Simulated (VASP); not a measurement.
# Sound and unsound inputs on MgS (Niningerite), part 2 of 3

Aim: change the input of a sound run on MgS (Niningerite) piece by piece and see what each change does. All runs use PBE. The start is a cell from a database of measured crystal structures.

VASP 6.6.1, plane waves and PAW; the level of theory is named at each step.

So far. Step 3 (A single point (PBE), changed input): Against the reference run the energy at zero smearing moves by -0.36 meV an atom and the pressure by +0.01 GPa. Step 5 (A single point (PBE), changed input, try 3): Against the reference run the energy at zero smearing moves by +0.05 meV an atom and the pressure by +0.01 GPa.

## 6. Relaxing cell and atoms (PBE), changed input

Level of this step: PBE; plane waves and PAW (Mg, S) (VASP).

Properties are meant for the cell that this level of theory prefers, so cell and atoms are relaxed first (ISIF = 3) until forces and stress are small; EDIFFG sets the threshold. Some settings are moved from the usual, to see what they do.

The input, INCAR:

```
SYSTEM = MgS
PREC = Accurate
ENCUT = 700
EDIFF = 1E-06
NELM = 100
ISMEAR = 2
SIGMA = 0.005
LREAL = .FALSE.
ALGO = Normal
GGA = PE
NBANDS = 10
LORBIT = 11
LWAVE = .FALSE.
LCHARG = .FALSE.
KPAR = 2
IBRION = 2
NSW = 60
ISIF = 3
EDIFFG = -0.01
PSTRESS = 10
```

The input, POSCAR:

```
MgS
1.0
    0.0000000000      2.6016500000      2.6016500000
    2.6016500000      0.0000000000      2.6016500000
    2.6016500000      2.6016500000      0.0000000000
Mg S
1 1
Direct
    0.0000000000      0.0000000000      0.0000000000
    0.5000000000      0.5000000000      0.5000000000
```

The input, KPOINTS:

```
Automatic mesh
0
Gamma
6 6 6
0 0 0
```

Potentials, in the order of the species: Mg and S (PBE family, release 64).

On the command line:

```console
mpirun -np 2 vasp_std
```

What it wrote:

```text
[... set-up lines as in an earlier step ...]
 entering main loop
       N       E                     dE             d eps       ncg     rms          rms(c)
DAV:   1     0.318939914554E+02    0.31894E+02   -0.44609E+03   328   0.863E+02
DAV:   2    -0.686272575923E+01   -0.38757E+02   -0.36719E+02   420   0.114E+02
DAV:   3    -0.889322741100E+01   -0.20305E+01   -0.20270E+01   400   0.306E+01
DAV:   4    -0.890658302612E+01   -0.13356E-01   -0.13354E-01   386   0.274E+00
DAV:   5    -0.890667631331E+01   -0.93287E-04   -0.93286E-04   410   0.232E-01    0.440E+00
DAV:   6    -0.854029908495E+01    0.36638E+00   -0.82652E-01   340   0.386E+00    0.344E+00
DAV:   7    -0.849977280976E+01    0.40526E-01   -0.22496E-01   374   0.220E+00    0.228E+00
DAV:   8    -0.849989734566E+01   -0.12454E-03   -0.14884E-02   358   0.821E-01    0.101E+00
DAV:   9    -0.849961479740E+01    0.28255E-03   -0.79624E-04   350   0.181E-01    0.339E-01
DAV:  10    -0.849963526028E+01   -0.20463E-04   -0.22314E-04   354   0.748E-02    0.375E-02
DAV:  11    -0.849963186653E+01    0.33937E-05   -0.23428E-05   374   0.228E-02    0.201E-02
DAV:  12    -0.849963174934E+01    0.11719E-06   -0.64949E-07   182   0.553E-03
   1 F= -.82798123E+01 E0= -.82798123E+01  d E =-.827981E+01
 curvature:   0.00 expect dE= 0.000E+00 dE for cont linesearch  0.000E+00
 trial: gam= 0.00000 g(F)=  0.634E-61 g(S)=  0.264E-04 ort = 0.000E+00 (trialstep = 0.100E+01)
 search vector abs. value=  0.264E-04
 reached required accuracy - stopping structural energy minimisation
```

The job ended after 3 s (2 MPI ranks of Intel Xeon 6975P-C (Granite Rapids), shared host; peak memory 0.33 GiB; 4.4 s of CPU time).

From OUTCAR (step 6):

```text
   ENCUT  =  700.0 eV  51.45 Ry    7.17 a.u.   7.94  7.94  7.94*2*pi/ulx,y,z

   NELECT =       8.0000    total number of electrons

 E-fermi :   3.8207

 k-point     1 :       0.0000    0.0000    0.0000
  band No.  band energies     occupation
      1      -8.9394      2.00000
      2       3.7273      2.00000
      3       3.7273      2.00000
      4       3.7273      2.00000
      5       7.4367      0.00000
      6      11.6802      0.00000
      7      11.6802      0.00000
      8      11.6802      0.00000
      9      14.0750      0.00000
    ...

  Total        0.2007151      0.2007151      0.2007151      0.0000000      0.0000000      0.0000000
  in kB        9.1309078      9.1309078      9.1309078      0.0000000      0.0000000      0.0000000
  external PRESSURE =      -0.8690922 kB  Pullay stress =      10.0000000 kB

 POSITION                                       TOTAL-FORCE (eV/Angst)
 -----------------------------------------------------------------------------------
      0.00000      0.00000      0.00000        -0.000000     -0.000000      0.000000
      2.60165      2.60165      2.60165         0.000000      0.000000     -0.000000
 -----------------------------------------------------------------------------------
    total drift:                               -0.000000     -0.000000      0.000000

  FREE ENERGIE OF THE ION-ELECTRON SYSTEM (eV)
  ---------------------------------------------------
  free  energy   TOTEN  =        -8.4996317493 eV

  energy  without entropy=       -8.4996317493  energy(sigma->0) =       -8.49963175

 reached required accuracy - stopping structural energy minimisation

[... 6 parts as in an earlier step ...]

[... 10 further parts left out ...]
```

CONTCAR:

```
MgS
   1.00000000000000
     0.0000000000000000    2.6016499999999998    2.6016499999999998
     2.6016499999999998    0.0000000000000000    2.6016499999999998
     2.6016499999999998    2.6016499999999998    0.0000000000000000
  Mg              S
     1     1
Direct
     0.0000000000000000    0.0000000000000000    0.0000000000000000
     0.5000000000000000    0.5000000000000000    0.5000000000000000
```

PSTRESS = 10 sets a target pressure of 1 GPa, a physical condition rather than a numerical setting. Under PSTRESS the energies of the steps are enthalpies, with the pressure-volume term. Methfessel-Paxton smearing is not meant for a cell with a gap. The run keeps the 48 symmetry operations of its start, so it cannot find a distortion of lower symmetry.

Little changed from the start: no atom moved by 0.005 Å and no cell edge by 0.1 %.

This step gave:

```
free energy (TOTEN)             : -8.500 eV
enthalpy                        : -8.280 eV
Fermi energy                    : 3.821 eV
pressure                        : 0.9131 GPa
SCF cycles over all ionic steps : 12
gap on the k-mesh               : 2.773 eV
```

It ends with forces that vanish by symmetry and a pressure of 0.91 GPa.

## 7. Relaxing cell and atoms (PBE), changed input, try 2

This run is made with a changed input; what comes of it follows.

The input, INCAR:

```
SYSTEM = MgS
PREC = Accurate
ENCUT = 400
EDIFF = 1E-06
NELM = 66
ISMEAR = -1
SIGMA = 0.05
LREAL = .FALSE.
ALGO = Normal
GGA = PE
NBANDS = 10
LORBIT = 11
LWAVE = .FALSE.
LCHARG = .FALSE.
KPAR = 2
IBRION = 2
NSW = 30
ISIF = 3
EDIFFG = -0.01
```

POSCAR is that of step 6.

The input, KPOINTS:

```
Automatic mesh
0
Gamma
1 1 1
0 0 0
```

On the command line:

```console
mpirun -np 2 vasp_std
```

What it wrote:

```text
[... set-up lines as in an earlier step ...]
 entering main loop
       N       E                     dE             d eps       ncg     rms          rms(c)
DAV:   1     0.274885978788E+02    0.27489E+02   -0.33395E+03    20   0.481E+02
DAV:   2     0.134866352070E+01   -0.26140E+02   -0.25860E+02    30   0.884E+01
DAV:   3     0.473028869915E+00   -0.87563E+00   -0.87533E+00    22   0.176E+01
DAV:   4     0.470075941650E+00   -0.29529E-02   -0.29529E-02    24   0.120E+00
DAV:   5     0.470056081217E+00   -0.19860E-04   -0.19860E-04    20   0.114E-01    0.758E+00
DAV:   6     0.259311219869E+01    0.21231E+01   -0.47395E+00    20   0.956E+00    0.859E+00
DAV:   7     0.275373661266E+01    0.16062E+00   -0.15204E+00    20   0.546E+00    0.626E+00
DAV:   8     0.266456364561E+01   -0.89173E-01   -0.87969E-02    20   0.226E+00    0.170E+00
DAV:   9     0.266213496130E+01   -0.24287E-02   -0.21800E-03    20   0.292E-01    0.106E+00
DAV:  10     0.266104581680E+01   -0.10891E-02   -0.22807E-03    20   0.285E-01    0.127E-01
DAV:  11     0.266101639027E+01   -0.29427E-04   -0.27064E-05    24   0.360E-02    0.389E-02
DAV:  12     0.266101580104E+01   -0.58923E-06   -0.22475E-06    18   0.830E-03
   1 F= 0.26610158E+01 E0= 0.26610158E+01  d E =0.266102E+01
 curvature:   0.00 expect dE= 0.000E+00 dE for cont linesearch  0.000E+00
 trial: gam= 0.00000 g(F)=  0.231E-62 g(S)=  0.992E+01 ort = 0.000E+00 (trialstep = 0.100E+01)
 search vector abs. value=  0.992E+01
 bond charge predicted
       N       E                     dE             d eps       ncg     rms          rms(c)
DAV:   1    -0.163931606278E+02   -0.19054E+02   -0.28991E+02    20   0.656E+01    0.219E+01
DAV:   2    -0.230138113471E+01    0.14092E+02   -0.31390E+01    20   0.251E+01    0.102E+01
DAV:   3    -0.395853712743E+01   -0.16572E+01   -0.55906E+01    20   0.149E+01    0.104E+01
DAV:   4    -0.267347527669E+01    0.12851E+01   -0.14857E+00    20   0.677E+00    0.571E+00
DAV:   5    -0.282034602917E+01   -0.14687E+00   -0.50718E-02    20   0.136E+00    0.635E+00
DAV:   6    -0.360343247082E+01   -0.78309E+00   -0.39465E-01    20   0.243E+00    0.626E+00
DAV:   7    -0.223263511950E+01    0.13708E+01   -0.20320E+01    20   0.152E+01    0.932E+00
DAV:   8    -0.193699680689E+01    0.29564E+00   -0.19342E-01    20   0.302E+00    0.768E+00
DAV:   9    -0.107414008760E+01    0.86286E+00   -0.12953E+00    20   0.404E+00    0.614E+00
DAV:  10    -0.131172743726E+01   -0.23759E+00   -0.12941E+00    20   0.219E+00    0.584E+00
DAV:  11    -0.125037910012E+01    0.61348E-01   -0.25113E-02    20   0.951E-01    0.415E+00
DAV:  12    -0.113448992157E+01    0.11589E+00   -0.58166E-02    20   0.951E-01    0.301E+00
DAV:  13    -0.118469365441E+01   -0.50204E-01   -0.12263E+00    20   0.181E+00    0.388E+00
DAV:  14    -0.131583235800E+01   -0.13114E+00   -0.50191E+00    20   0.306E+00    0.301E+00
DAV:  15    -0.109165636858E+01    0.22418E+00   -0.21534E-01    20   0.207E+00    0.139E+00
DAV:  16    -0.109025680506E+01    0.13996E-02   -0.27447E-02    20   0.622E-01    0.166E+00
DAV:  17    -0.111515490608E+01   -0.24898E-01   -0.32628E-01    20   0.741E-01    0.208E+00
DAV:  18    -0.109666233116E+01    0.18493E-01   -0.34545E-01    20   0.920E-01    0.158E+00
DAV:  19    -0.109958761759E+01   -0.29253E-02   -0.17118E-01    20   0.723E-01    0.157E+00
DAV:  20    -0.109233866770E+01    0.72489E-02   -0.12299E-01    20   0.635E-01    0.963E-01
DAV:  21    -0.109121513323E+01    0.11235E-02   -0.11750E-02    24   0.458E-01    0.969E-01
DAV:  22    -0.108886076313E+01    0.23544E-02   -0.55116E-03    20   0.338E-01    0.386E-01
DAV:  23    -0.108862813387E+01    0.23263E-03   -0.22235E-03    24   0.216E-01    0.498E-01
DAV:  24    -0.108805443993E+01    0.57369E-03   -0.93080E-04    20   0.147E-01    0.125E-01
DAV:  25    -0.108803670538E+01    0.17735E-04   -0.27708E-04    24   0.844E-02    0.216E-01
DAV:  26    -0.108794710881E+01    0.89597E-04   -0.11786E-04    20   0.531E-02    0.402E-02
DAV:  27    -0.108794640015E+01    0.70866E-06   -0.24134E-05    20   0.273E-02    0.773E-02
DAV:  28    -0.108793927881E+01    0.71213E-05   -0.95854E-06    20   0.152E-02    0.146E-02
DAV:  29    -0.108793929216E+01   -0.13350E-07   -0.12274E-06    18   0.703E-03
   2 F= -.10879393E+01 E0= -.97799520E+00  d E =-.374896E+01
[...]
3 F= -.13595634E+01 E0= -.12473369E+01  d E =-.402058E+01
[...]
4 F= -.13838730E+01 E0= -.12714559E+01  d E =-.404489E+01
[...]
5 F= -.13833015E+01 E0= -.12708612E+01  d E =-.404432E+01
[...]
6 F= -.13839605E+01 E0= -.12715341E+01  d E =-.659047E-03
 trial-energy change:   -0.000659  1 .order   -0.000751   -0.001264   -0.000239
 step:   1.3322(harm=  1.3322)  dis= 0.00000  next Energy=    -1.384081 (dE=-0.779E-03)
 bond charge predicted
       N       E                     dE             d eps       ncg     rms          rms(c)
DAV:   1    -0.138473477339E+01   -0.77444E-03   -0.69724E-03    20   0.271E-01    0.351E-01
DAV:   2    -0.140886970193E+01   -0.24135E-01   -0.76219E-02    20   0.421E-01    0.219E+00
DAV:   3    -0.137989412751E+01    0.28976E-01   -0.12261E-02    20   0.543E-01    0.123E-01
DAV:   4    -0.138383994406E+01   -0.39458E-02   -0.13153E-03    20   0.320E-01    0.381E-02
DAV:   5    -0.138397937630E+01   -0.13943E-03   -0.66589E-05    20   0.681E-02    0.312E-02
DAV:   6    -0.138397864330E+01    0.73300E-06   -0.45306E-06    22   0.123E-02
   7 F= -.13839786E+01 E0= -.12715556E+01  d E =-.677181E-03
 curvature:  -0.67 expect dE=-0.287E-06 dE for cont linesearch -0.287E-06
 trial: gam=-0.01884 g(F)=  0.442E-61 g(S)=  0.431E-06 ort = 0.225E-04 (trialstep = 0.113E+01)
 search vector abs. value=  0.259E-09
 reached required accuracy - stopping structural energy minimisation
```

Wall time 5.4 s (2 MPI ranks); peak memory 0.24 GiB.

From OUTCAR (step 7):

```text
   k-points           NKPTS =      1   k-points in BZ     NKDIM =      1   number of bands    NBANDS=     10

   NELECT =       8.0000    total number of electrons

 E-fermi :  -1.7466

 k-point     1 :       0.0000    0.0000    0.0000
  band No.  band energies     occupation
      1     -11.9186      2.00000
      2      -1.8030      1.51053
      3      -1.8030      1.51053
      4      -1.8030      1.51053
      5      -1.7974      1.46840
      6       4.9500      0.00000
      7       4.9500      0.00000
      8       4.9501      0.00000
      9       5.6709      0.00000
     10       5.6709      0.00000

  Total       -0.0024419     -0.0024419     -0.0024419      0.0000000      0.0000000     -0.0000000
  in kB       -0.0413354     -0.0413354     -0.0413354      0.0000000      0.0000000     -0.0000000
  external PRESSURE =      -0.0413354 kB  Pullay stress =       0.0000000 kB

 POSITION                                       TOTAL-FORCE (eV/Angst)
 -----------------------------------------------------------------------------------
      0.00000      0.00000      0.00000        -0.000000     -0.000000     -0.000000
      3.61710      3.61710      3.61710         0.000000      0.000000      0.000000
 -----------------------------------------------------------------------------------
    total drift:                               -0.000000     -0.000000      0.000000

  FREE ENERGIE OF THE ION-ELECTRON SYSTEM (eV)
  ---------------------------------------------------
  free  energy   TOTEN  =        -1.3839786433 eV

  energy  without entropy=       -1.1591325341  energy(sigma->0) =       -1.27155559

[... 6 parts as in an earlier step ...]

[... 6 further parts left out ...]
```

The run converged, but on settings that are not sound, so its numbers are not to be trusted.

The fault in the input: one k point for a small cell (k-mesh = [1, 1, 1]). A small cell needs a mesh; Γ alone serves large cells only.

## 8. Total energy, forces and stress (PBE), changed input

A single point gives energy, forces and stress at these settings. Some settings are moved from the usual, to see what they do.

The input, INCAR:

```
SYSTEM = MgS
PREC = Accurate
ENCUT = 400
EDIFF = 1E-08
NELM = 100
ISMEAR = -1
SIGMA = 0.05
LREAL = .FALSE.
ALGO = Fast
GGA = PE
NBANDS = 10
LORBIT = 11
LWAVE = .FALSE.
LCHARG = .FALSE.
KPAR = 2
ISIF = 2
```

POSCAR is that of step 7.

The input, KPOINTS:

```
Automatic mesh
0
Gamma
6 6 6
0 0 0
```

On the command line:

```console
mpirun -np 2 vasp_std
```

What it wrote:

```text
[... set-up lines as in an earlier step ...]
 entering main loop
       N       E                     dE             d eps       ncg     rms          rms(c)
[... 5 cycles as in an earlier step ...]
RMM:   6    -0.853814146676E+01    0.36708E+00   -0.37518E-01   323   0.298E+00    0.351E+00
RMM:   7    -0.849925641140E+01    0.38885E-01   -0.18593E-01   329   0.224E+00    0.217E+00
RMM:   8    -0.849986034988E+01   -0.60394E-03   -0.15358E-02   341   0.894E-01    0.582E-01
RMM:   9    -0.849882063979E+01    0.10397E-02   -0.24753E-03   352   0.324E-01    0.211E-01
RMM:  10    -0.849885843967E+01   -0.37800E-04   -0.77389E-04   370   0.183E-01    0.106E-01
RMM:  11    -0.849886789774E+01   -0.94581E-05   -0.75447E-05   382   0.696E-02    0.475E-02
RMM:  12    -0.849886614542E+01    0.17523E-05   -0.13484E-05   376   0.307E-02    0.314E-02
RMM:  13    -0.849886296276E+01    0.31827E-05   -0.99846E-06   361   0.211E-02    0.130E-02
RMM:  14    -0.849886248592E+01    0.47684E-06   -0.94342E-07   361   0.793E-03    0.770E-03
RMM:  15    -0.849886250515E+01   -0.19225E-07   -0.17249E-07   376   0.328E-03    0.591E-03
RMM:  16    -0.849886251459E+01   -0.94391E-08   -0.32385E-08   322   0.138E-03
   1 F= -.84988625E+01 E0= -.84988625E+01  d E =-.103741E-09
```

Elapsed: 2 s, on 2 MPI ranks; peak memory 0.24 GiB.

OUTCAR, selected parts (step 8):

```text
   NELECT =       8.0000    total number of electrons

 E-fermi :   4.7120

 k-point     1 :       0.0000    0.0000    0.0000
  band No.  band energies     occupation
      1      -8.9392      2.00000
      2       3.7282      2.00000
      3       3.7282      2.00000
      4       3.7282      2.00000
      5       7.4373      0.00000
      6      11.6812      0.00000
      7      11.6812      0.00000
      8      11.6812      0.00000
      9      14.0767      0.00000
    ...

  Total        0.1991881      0.1991881      0.1991881      0.0000000      0.0000000     -0.0000000
  in kB        9.0614430      9.0614430      9.0614430      0.0000000      0.0000000     -0.0000000
  external PRESSURE =       9.0614430 kB  Pullay stress =       0.0000000 kB

 POSITION                                       TOTAL-FORCE (eV/Angst)
 -----------------------------------------------------------------------------------
      0.00000      0.00000      0.00000        -0.000000      0.000000      0.000000
      2.60165      2.60165      2.60165         0.000000     -0.000000     -0.000000
 -----------------------------------------------------------------------------------
    total drift:                               -0.000000     -0.000000      0.000000

  FREE ENERGIE OF THE ION-ELECTRON SYSTEM (eV)
  ---------------------------------------------------
  free  energy   TOTEN  =        -8.4988625146 eV

  energy  without entropy=       -8.4988625145  energy(sigma->0) =       -8.49886251

[... 9 parts as in an earlier step ...]

[... 8 further parts left out ...]
```

ALGO acts on the way to self-consistency or on speed; a fully converged result doesn't depend on them, though slow mixing can meet EDIFF with the stress still off.

Numbers from this step:

* SCF cycles: 16
* free energy (TOTEN): -8.499 eV
* Fermi energy: 4.712 eV
* pressure: 0.9061 GPa

Energy and pressure equal those of the reference run, within 0.01 meV an atom and 0.01 GPa.

[end of part 2 of 3]

[Lines on the potential files, build, host, timing and source positions are cut from VASP's logs without a mark.]

[Logs are printed without paths, hosts, clocks, repeated set-up lines and the standing remarks that a program may print on its own settings, such as how far it seeks lower states.]

[Hosts, paths, dates, database ids (printed as entryN), source tags and the programs' standing remarks are cut or masked in the printed files.]

[A measured line is paired with the nearest computed mode of its activity, which favours agreement.]

[In band tables of VASP the shares of atoms and orbitals are scaled to a sum of 1 inside the atoms' spheres.]
